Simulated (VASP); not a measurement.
# NaH, energy along a vibration (SMASS = -2): which settings are enough?

NaH, Pm-3m (no. 221), atoms displaced along the mode, 2 atoms in the cell. PBEsol, energy along a line of displacements; PAW potentials Na_pv, H (PBE set). VASP 6.6.1.

Wanted: harmonic frequency within 1 %.

Space group without the displacement: Pm-3m (no. 221); Mode: optical mode at Gamma along x.

POSCAR of the starting run:
```
NaH
1.0
    2.9551240000      0.0000000000      0.0000000000
    0.0000000000      2.9551240000      0.0000000000
    0.0000000000      0.0000000000      2.9551240000
Na H
1 1
Direct
   -0.0011371138      0.0000000000      0.0000000000
    0.5259345082      0.5000000000      0.5000000000

    0.0008400781   0.0000000000   0.0000000000
   -0.0191599219   0.0000000000   0.0000000000
```

The series start from k mesh: 5 × 5 × 5; Cutoff (eV): 340; Step along the mode (Å): 0.02; Electronic threshold (eV): 1e-7. Each series keeps the choices made before it, and each single choice may use up half of a tolerance.

## k mesh

| k mesh | Harmonic frequency (THz) | Time (s) |
|---|---|---|
| 3 × 3 × 3 | 11.7 | 4.3 |
| 4 × 4 × 4 | 10.32 | 6.8 |
| 5 × 5 × 5 | 10.82 | 10 |
| 7 × 7 × 7 | 10.71 | 19 |
| 8 × 8 × 8 (reference) | 10.7 | 27 |

Chosen: 7 × 7 × 7, the loosest value from which every tighter one stays within half of the tolerance.

## Cutoff (eV)

| Cutoff (eV) | Harmonic frequency (THz) | Time (s) |
|---|---|---|
| 190 | 10.85 | 6.9 |
| 230 | 11.07 | 8.2 |
| 260 | 10.59 | 9.0 |
| 300 | 10.75 | 19 |
| 340 | 10.71 | 19 |
| 390 (reference) | 10.56 | 23 |

Chosen: 390; the next looser run already misses, so convergence isn't shown beyond this value.

## Step along the mode (Å)

| Step along the mode (Å) | Harmonic frequency (THz) | Time (s) |
|---|---|---|
| 0.08 | 10.56 | 24 |
| 0.04 | 10.56 | 23 |
| 0.02 | 10.56 | 23 |
| 0.01 (reference) | 10.56 | 18 |

Chosen: 0.08.

## Electronic threshold (eV)

| Electronic threshold (eV) | Harmonic frequency (THz) | Time (s) |
|---|---|---|
| 0.001 | 10.56 | 16 |
| 0.0001 | 10.56 | 16 |
| 1e-5 | 10.56 | 18 |
| 1e-6 | 10.56 | 22 |
| 1e-7 | 10.56 | 24 |
| 1e-8 (reference) | 10.56 | 25 |

Chosen: 0.001.

## All choices together

| Input | Harmonic frequency (THz) | Time (s) |
|---|---|---|
| defaults on a coarse mesh (naive) | 10.63 | 1.5 |
| chosen settings | 10.56 | 16 |
| reference settings throughout | 10.54 | 33 |

The chosen settings stay within the tolerance of the reference run, but the reference itself isn't shown to be converged in: Cutoff (eV).

## The input

INCAR:
```
SYSTEM = NaH
GGA = PS ; PREC = Accurate
ENCUT = 390 ; EDIFF = 0.001
ALGO = Normal ; LREAL = .FALSE.
LASPH = .TRUE. ; ISMEAR = 0
SIGMA = 0.03 ; ISYM = 0
LWAVE = .FALSE. ; LCHARG = .FALSE.
IBRION = 0 ; SMASS = -2
POTIM = 1 ; NSW = 9
NELMIN = 4 ; IWAVPR = 11
KPAR = 2
```

KPOINTS:
```
Automatic mesh
0
Gamma
  7 7 7
  0 0 0
```

POSCAR:
```
NaH
1.0
    2.9551240000      0.0000000000      0.0000000000
    0.0000000000      2.9551240000      0.0000000000
    0.0000000000      0.0000000000      2.9551240000
Na H
1 1
Direct
   -0.0045484553      0.0000000000      0.0000000000
    0.6037380329      0.5000000000      0.5000000000

    0.0033603123   0.0000000000   0.0000000000
   -0.0766396877   0.0000000000   0.0000000000
```

Commands:
```
cat potpaw_PBE.64/Na_pv/POTCAR potpaw_PBE.64/H/POTCAR > POTCAR
mpirun -np 2 vasp_std > vasp.out
```

The naive input happens to agree within the tolerance here, in 1.5 s.

The chosen input took VASP 6.6.1 16 s on 2 cores (Intel Xeon Platinum 8375C @ 2.90GHz (Ice Lake)), a shared host.

## An input that fails: SMASS left out, so the atoms move under their forces

It runs to its end, but against the starting run it is off by 4.5 % in the harmonic frequency.

Changed tags against the starting input:
```
- SMASS = -2
```
